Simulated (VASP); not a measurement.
# What spin-orbit coupling changes in LaAlGe, part 2 of 4

Aim: run bands, DOS and a relaxation of LaAlGe twice, without and with spin-orbit coupling. All runs use LDA. Left out of this account: 1 further run (fields: a reference on another mesh). The start is a cell from a database of measured crystal structures.

VASP 6.6.1, plane waves and PAW; the level of theory is named at each step.

Still holding for the runs below: The k-mesh is coarse for a metal.

So far. Step 2 (Bands along the symmetry lines (LDA)): There is no gap at this level.

### Step 3. Band structure (LDA + SOC)

This step: LDA, spin-orbit coupling; plane waves and PAW (La, Al, Ge_d) (VASP 6.6.1).

The mesh alone shows little of the dispersion and can miss band extrema, so KPOINTS_OPT adds a path through the symmetry points after the self-consistent cycle. Spin-orbit coupling needs spinors and the noncollinear program, where each band holds one electron.

The input, INCAR:

```
SYSTEM = LaAlGe
PREC = Accurate
ENCUT = 410
EDIFF = 1E-06
NELM = 100
ISMEAR = -1
SIGMA = 0.05
LREAL = .FALSE.
ALGO = Normal
GGA = CA
LNONCOLLINEAR = .TRUE.
MAGMOM = 0 0 0 0 0 0 0 0 0 0 0 0 0 0 0 0 0 0
NBANDS = 68
GGA_COMPAT = .FALSE.
LASPH = .TRUE.
LSORBIT = .TRUE.
LMAXMIX = 6
LORBIT = 11
LWAVE = .FALSE.
LCHARG = .FALSE.
KPAR = 4
```

The input, POSCAR:

```
LaAlGe
1.0
    0.0000000000     -4.3360000000      0.0000000000
   -4.3360000000      0.0000000000      0.0000000000
    2.1680000000     -2.1680000000     -7.4140000000
La Al Ge
2 2 2
Direct
    0.0000000000      0.0000000000      0.0000000000
    0.7500000000      0.7500000000      0.5000000000
    0.5823000000      0.4177000000      0.8354000000
    0.3323000000      0.1677000000      0.3354000000
    0.4160000000      0.5840000000      0.1680000000
    0.1660000000      0.3340000000      0.6680000000
```

The input, KPOINTS:

```
Automatic mesh
0
Gamma
6 6 6
0 0 0
```

The input, KPOINTS_OPT:

```
Line mode
16
Line-mode
Reciprocal
  0.00000000   0.00000000   0.00000000 GAMMA
  0.50000000  -0.50000000   0.50000000 X

  0.50000000  -0.50000000   0.50000000 X
  0.54275465  -0.45724535   0.50000000 Y

  0.54275465  -0.45724535   0.50000000 Y
  0.54275465   0.00000000   0.27137733 S

  0.54275465   0.00000000   0.27137733 S
  0.00000000   0.00000000   0.00000000 GAMMA

  0.00000000   0.00000000   0.00000000 GAMMA
  0.00000000   0.00000000  -0.50000000 Z

  0.00000000   0.00000000  -0.50000000 Z
  0.45724535   0.00000000  -0.27137733 S1

  0.45724535   0.00000000  -0.27137733 S1
  0.50000000   0.00000000   0.00000000 N

  0.50000000   0.00000000   0.00000000 N
  0.50000000  -0.50000000   0.25000000 P

  0.50000000  -0.50000000   0.25000000 P
  0.45724535  -0.45724535  -0.04275465 Y1

  0.45724535  -0.45724535  -0.04275465 Y1
  0.00000000   0.00000000  -0.50000000 Z

  0.50000000  -0.50000000   0.50000000 X
  0.50000000  -0.50000000   0.25000000 P
```

Potentials, in the order of the species: La, Al and Ge_d (LDA family, release 64).

On the command line:

```bash
> mpirun -np 4 vasp_ncl
```

Output:

```text
[... set-up lines as in an earlier step ...]
 entering main loop
       N       E                     dE             d eps       ncg     rms          rms(c)
DAV:   1     0.656857174173E+03    0.65686E+03   -0.18795E+04  6704   0.263E+03
DAV:   2     0.185614292687E+03   -0.47124E+03   -0.43712E+03  7888   0.651E+02
DAV:   3    -0.633356529695E+01   -0.19195E+03   -0.18783E+03 10104   0.302E+02
DAV:   4    -0.324899183836E+02   -0.26156E+02   -0.25380E+02 10876   0.128E+02
DAV:   5    -0.347694222810E+02   -0.22795E+01   -0.22294E+01 12024   0.412E+01    0.608E+00
DAV:   6    -0.349530564622E+02   -0.18363E+00   -0.39677E+00 13016   0.151E+01    0.314E+00
DAV:   7    -0.349633261052E+02   -0.10270E-01   -0.94142E-01 11832   0.772E+00    0.719E-01
DAV:   8    -0.349815587833E+02   -0.18233E-01   -0.24584E-01 12992   0.338E+00    0.362E-01
DAV:   9    -0.349876851950E+02   -0.61264E-02   -0.69866E-02 12976   0.180E+00    0.253E-01
DAV:  10    -0.349896434821E+02   -0.19583E-02   -0.20766E-02 13048   0.875E-01    0.123E-01
DAV:  11    -0.349901812985E+02   -0.53782E-03   -0.61422E-03 12128   0.509E-01    0.184E-02
DAV:  12    -0.349903706798E+02   -0.18938E-03   -0.18886E-03 12992   0.232E-01    0.213E-02
DAV:  13    -0.349904244511E+02   -0.53771E-04   -0.55897E-04 12040   0.128E-01    0.145E-02
DAV:  14    -0.349904404515E+02   -0.16000E-04   -0.17883E-04 10184   0.792E-02    0.115E-02
DAV:  15    -0.349904449774E+02   -0.45259E-05   -0.50452E-05  8384   0.412E-02    0.292E-03
DAV:  16    -0.349904465627E+02   -0.15853E-05   -0.15707E-05  6176   0.212E-02    0.427E-03
DAV:  17    -0.349904469766E+02   -0.41386E-06   -0.49635E-06  6232   0.173E-02
   1 F= -.34990447E+02 E0= -.34983826E+02  d E =-.132428E-01  mag=    -0.0000    -0.0000    -0.0000
 Start KPOINTS_OPT (optional k-point list driver)
k-point batch [1-48\176]
       N       E                     dE             ncg
DAV:   1     0.108172880986E+05   -0.48862E+05     6724
DAV:   2    -0.120930587554E+05   -0.22910E+05     7816
DAV:   3    -0.212152353367E+05   -0.91222E+04    10088
DAV:   4    -0.224906844924E+05   -0.12754E+04    10816
DAV:   5    -0.225947466730E+05   -0.10406E+03    11768
DAV:   6    -0.226127176509E+05   -0.17971E+02    13032
DAV:   7    -0.226168267067E+05   -0.41091E+01    12848
DAV:   8    -0.226179880488E+05   -0.11613E+01    13016
DAV:   9    -0.226183304356E+05   -0.34239E+00    12864
DAV:  10    -0.226184347384E+05   -0.10430E+00    13024
DAV:  11    -0.226184661428E+05   -0.31404E-01    12984
DAV:  12    -0.226184756153E+05   -0.94724E-02    12952
DAV:  13    -0.226184784734E+05   -0.28582E-02    11040
DAV:  14    -0.226184793360E+05   -0.86251E-03     7528
DAV:  15    -0.226184795994E+05   -0.26340E-03     6224
DAV:  16    -0.226184796803E+05   -0.80898E-04     6144
DAV:  17    -0.226184797057E+05   -0.25459E-04     6104
DAV:  18    -0.226184797139E+05   -0.81776E-05     6072
DAV:  19    -0.226184797164E+05   -0.25233E-05     5720
DAV:  20    -0.226184797170E+05   -0.58280E-06     4968
[...]
k-point batch [145-176\176]
       N       E                     dE             ncg
DAV:   1     0.326750668365E+05   -0.32882E+05     4484
DAV:   2     0.174168699729E+05   -0.15258E+05     5208
DAV:   3     0.113720214291E+05   -0.60448E+04     6776
DAV:   4     0.105090522091E+05   -0.86297E+03     7164
DAV:   5     0.104424873339E+05   -0.66565E+02     7780
DAV:   6     0.104305221509E+05   -0.11965E+02     8608
DAV:   7     0.104278599108E+05   -0.26622E+01     8448
DAV:   8     0.104271408814E+05   -0.71903E+00     8584
DAV:   9     0.104269328783E+05   -0.20800E+00     8464
DAV:  10     0.104268691420E+05   -0.63736E-01     8616
DAV:  11     0.104268498162E+05   -0.19326E-01     8600
DAV:  12     0.104268439615E+05   -0.58547E-02     8544
DAV:  13     0.104268421851E+05   -0.17764E-02     6888
DAV:  14     0.104268416426E+05   -0.54250E-03     4960
DAV:  15     0.104268414749E+05   -0.16769E-03     4168
DAV:  16     0.104268414228E+05   -0.52095E-04     4096
DAV:  17     0.104268414065E+05   -0.16331E-04     4096
DAV:  18     0.104268414013E+05   -0.52226E-05     4096
DAV:  19     0.104268413998E+05   -0.14344E-05     3776
DAV:  20     0.104268413994E+05   -0.39501E-06     3376
```

Wall time 21 min (4 MPI ranks of Intel Xeon 6975P-C (Granite Rapids), shared host); peak memory 3.9 GiB; 82 min of CPU time.

Parts of OUTCAR (step 3):

```text
 Found     48 irreducible k-points:

   k-points           NKPTS =     48   k-points in BZ     NKDIM =     48   number of bands    NBANDS=     68

   NELECT =      56.0000    total number of electrons

 E-fermi :   7.5961

 k-point     1 :       0.0000    0.0000    0.0000
  band No.  band energies     occupation
    ...
     52       6.1884      1.00000
     53       6.2681      1.00000
     54       6.2681      1.00000
     55       7.1156      0.99993
     56       7.1156      0.99993
     57       7.8126      0.01301
     58       7.8126      0.01301
     59       7.9295      0.00127
     60       7.9295      0.00127
     61       8.6518      0.00000
    ...

 k-point     2 :       0.1667    0.0000   -0.0000
  band No.  band energies     occupation
    ...
     52       6.2177      1.00000
     53       6.6256      1.00000
     54       6.6329      1.00000
     55       7.2324      0.99931
     56       7.2497      0.99902
     57       7.9167      0.00164
     58       7.9168      0.00164
     59       8.4112      0.00000
     60       8.4387      0.00000
     61       8.5709      0.00000
    ...

  Total       -2.7222216     -2.7222216     -3.4723852      0.0000000      0.0000000      0.0000000
  in kB      -31.2898100    -31.2898100    -39.9123542      0.0000000      0.0000000      0.0000000
  external PRESSURE =     -34.1639914 kB  Pullay stress =       0.0000000 kB

 POSITION                                       TOTAL-FORCE (eV/Angst)
 -----------------------------------------------------------------------------------
      0.00000      0.00000      0.00000        -0.000000      0.000000     -0.065387
     -2.16800     -4.33600     -3.70700        -0.000000      0.000000     -0.065387
     -0.00000     -4.33600     -6.19366         0.000000     -0.000000      0.068551
     -0.00000     -2.16800     -2.48666         0.000000     -0.000000      0.068551
     -2.16800     -2.16800     -1.24555         0.000000     -0.000000     -0.003164
     -0.00000     -2.16800     -4.95255         0.000000     -0.000000     -0.003164
 -----------------------------------------------------------------------------------
    total drift:                               -0.000029      0.000028      0.002302

  FREE ENERGIE OF THE ION-ELECTRON SYSTEM (eV)
  ---------------------------------------------------
  free  energy   TOTEN  =       -34.9904469766 eV

  energy  without entropy=      -34.9772042016  energy(sigma->0) =      -34.98382559

 Spin-Orbit-Coupling matrix elements
 Ion:    1  E_soc:     -0.6137496
 Ion:    2  E_soc:     -0.6137496
 Ion:    3  E_soc:     -0.0002877
 Ion:    4  E_soc:     -0.0002877
 Ion:    5  E_soc:     -0.0207372
 Ion:    6  E_soc:     -0.0207372

 total charge
# of ion       s       p       d       f       tot
--------------------------------------------------
    1        2.026   5.626   0.802   0.108   8.563
    2        2.026   5.626   0.802   0.108   8.563
    3        0.424   0.403   0.000   0.000   0.827
    4        0.424   0.403   0.000   0.000   0.827
    5        1.119   1.348  10.001   0.000  12.468
    6        1.119   1.348  10.001   0.000  12.468
--------------------------------------------------
tot          7.137  14.753  21.607   0.217  43.714

 magnetization (x)
# of ion       s       p       d       f       tot
--------------------------------------------------
    1        0.000   0.000   0.000   0.000   0.000
    2        0.000   0.000   0.000   0.000   0.000
    3        0.000   0.000   0.000   0.000   0.000
    4        0.000   0.000   0.000   0.000   0.000
    5        0.000   0.000   0.000   0.000   0.000
    6        0.000   0.000   0.000   0.000   0.000
--------------------------------------------------
tot          0.000   0.000   0.000   0.000   0.000

 magnetization (y)
# of ion       s       p       d       f       tot
--------------------------------------------------
    1        0.000   0.000   0.000   0.000   0.000
    2        0.000   0.000   0.000   0.000   0.000
    3        0.000   0.000   0.000   0.000   0.000
    4        0.000   0.000   0.000   0.000   0.000
    5        0.000   0.000   0.000   0.000   0.000
    6        0.000   0.000   0.000   0.000   0.000
--------------------------------------------------
tot          0.000   0.000   0.000   0.000   0.000

 magnetization (z)
# of ion       s       p       d       f       tot
--------------------------------------------------
    1        0.000   0.000   0.000   0.000   0.000
    2        0.000   0.000   0.000   0.000   0.000
    3        0.000   0.000   0.000   0.000   0.000
    4        0.000   0.000   0.000   0.000   0.000
    5        0.000   0.000   0.000   0.000   0.000
    6        0.000   0.000   0.000   0.000   0.000
--------------------------------------------------
tot          0.000   0.000   0.000   0.000   0.000

[... 7 parts as in an earlier step ...]

[... 6 further parts left out ...]
```

This step gave:

```
electronic steps        : 17
bands                   : 68
irreducible k points    : 48
free energy (TOTEN)     : -34.99 eV
energy at zero smearing : -34.98 eV
Fermi energy            : 7.596 eV
pressure                : -3.416 GPa
```

On-site spin-orbit energy by atom:

| atom | on-site spin-orbit energy (eV) |
| --- | --- |
| La1 | -0.614 |
| La2 | -0.614 |
| Al3 | 0.000 |
| Al4 | 0.000 |
| Ge5 | -0.021 |
| Ge6 | -0.021 |

Electronic bands along the path, in eV, zero at the Fermi level; # counts the bands kept:

| point | #15 | #16 | #17 | #18 | #19 | #20 | #21 | #22 |
| --- | --- | --- | --- | --- | --- | --- | --- | --- |
| Γ | -1.33 | -1.33 | -0.48 | -0.48 | 0.22 | 0.22 | 0.33 | 0.33 |
| 0.53 of the way | -0.75 | -0.73 | -0.29 | -0.25 | 0.31 | 0.31 | 0.60 | 0.62 |
| X | -1.11 | -1.11 | -1.05 | -1.05 | 1.01 | 1.01 | 1.03 | 1.03 |
| 0.47 of the way | -1.11 | -1.11 | -1.05 | -1.05 | 1.01 | 1.01 | 1.02 | 1.02 |
| Y | -1.11 | -1.11 | -1.05 | -1.05 | 0.98 | 0.98 | 1.00 | 1.00 |
| 0.53 of the way | -1.31 | -1.27 | -0.94 | -0.91 | 0.70 | 0.71 | 1.14 | 1.14 |
| S | -1.32 | -1.32 | -0.10 | -0.08 | 0.10 | 0.14 | 0.65 | 0.66 |
| 0.47 of the way | -0.72 | -0.69 | -0.31 | -0.30 | -0.08 | -0.06 | 0.87 | 0.87 |
| Γ | -1.33 | -1.33 | -0.48 | -0.48 | 0.22 | 0.22 | 0.33 | 0.33 |
| 0.47 of the way | -1.37 | -1.37 | -0.95 | -0.95 | 0.71 | 0.71 | 0.79 | 0.79 |
| Z | -1.37 | -1.37 | -1.37 | -1.37 | 1.04 | 1.04 | 1.04 | 1.04 |
| 0.47 of the way | -1.19 | -1.14 | 0.07 | 0.11 | 0.15 | 0.15 | 0.21 | 0.21 |
| S1 | -1.32 | -1.32 | -0.10 | -0.08 | 0.10 | 0.14 | 0.65 | 0.66 |
| 0.47 of the way | -1.26 | -1.26 | -0.06 | -0.01 | 0.05 | 0.06 | 0.48 | 0.49 |
| N | -0.92 | -0.92 | -0.35 | -0.35 | 0.19 | 0.19 | 0.41 | 0.41 |
| 0.47 of the way | -1.07 | -1.04 | -0.93 | -0.89 | 0.35 | 0.37 | 1.24 | 1.25 |
| P | -1.12 | -1.12 | -1.08 | -1.00 | 0.94 | 0.96 | 1.02 | 1.02 |
| 0.47 of the way | -1.12 | -1.09 | -1.08 | -1.01 | 0.96 | 0.97 | 1.02 | 1.02 |
| Y1 | -1.11 | -1.11 | -1.05 | -1.05 | 0.98 | 0.98 | 1.00 | 1.00 |
| 0.47 of the way | -1.00 | -1.00 | -0.95 | -0.95 | 1.26 | 1.26 | 1.28 | 1.28 |
| Z | -1.37 | -1.37 | -1.37 | -1.37 | 1.04 | 1.04 | 1.04 | 1.04 |
| jump to X | -1.11 | -1.11 | -1.05 | -1.05 | 1.01 | 1.01 | 1.03 | 1.03 |
| 0.47 of the way | -1.12 | -1.09 | -1.09 | -1.02 | 0.97 | 0.99 | 1.02 | 1.03 |
| P | -1.12 | -1.12 | -1.08 | -1.00 | 0.94 | 0.96 | 1.02 | 1.02 |

Of the projections kept (La, Al, Ge), the largest for each band there; the rest of the weight can lie on other orbitals:

| point | #15 | #16 | #17 | #18 | #19 | #20 | #21 | #22 |
| --- | --- | --- | --- | --- | --- | --- | --- | --- |
| Γ | Ge 0.50 | Ge 0.50 | La 0.92 | La 0.92 | La 0.55 | La 0.55 | La 0.56 | La 0.56 |
| X | La 0.53 | La 0.53 | La 0.55 | La 0.55 | La 0.74 | La 0.74 | La 0.74 | La 0.74 |
| Y | La 0.54 | La 0.54 | La 0.55 | La 0.55 | La 0.74 | La 0.74 | La 0.74 | La 0.74 |
| S | Ge 0.55 | Ge 0.55 | La 0.65 | La 0.65 | La 0.61 | La 0.61 | La 0.77 | La 0.77 |
| Γ | Ge 0.50 | Ge 0.50 | La 0.92 | La 0.92 | La 0.55 | La 0.55 | La 0.56 | La 0.56 |
| Z | La 0.65 | La 0.65 | La 0.65 | La 0.65 | La 0.83 | La 0.83 | La 0.83 | La 0.83 |

Force by atom:

| atom | x (eV/Å) | y (eV/Å) | z (eV/Å) | size |
| --- | --- | --- | --- | --- |
| La1 | 0.0000 | 0.0000 | -0.0654 | 0.0654 |
| La2 | 0.0000 | 0.0000 | -0.0654 | 0.0654 |
| Al3 | 0.0000 | 0.0000 | 0.0686 | 0.0686 |
| Al4 | 0.0000 | 0.0000 | 0.0686 | 0.0686 |
| Ge5 | 0.0000 | 0.0000 | -0.0032 | 0.0032 |
| Ge6 | 0.0000 | 0.0000 | -0.0032 | 0.0032 |

There is no gap at this level. Without the coupling there was no gap either. The run took 6.8 times the core time, with 68 spinor bands against 44.

Of the bands kept, 4 cross the Fermi level on this path (spinor bands, one electron each).

(Continued in part 3 of 4.)

[Lines on the potential files, build, host, timing and source positions are cut from VASP's logs without a mark.]

[Logs are printed without paths, hosts, clocks, repeated set-up lines and the standing remarks that a program may print on its own settings, such as how far it seeks lower states.]

[Hosts, paths, dates, database ids (printed as entryN), source tags and the programs' standing remarks are cut or masked in the printed files.]

[A measured line is paired with the nearest computed mode of its activity, which favours agreement.]

[In band tables of VASP the shares of atoms and orbitals are scaled to a sum of 1 inside the atoms' spheres.]
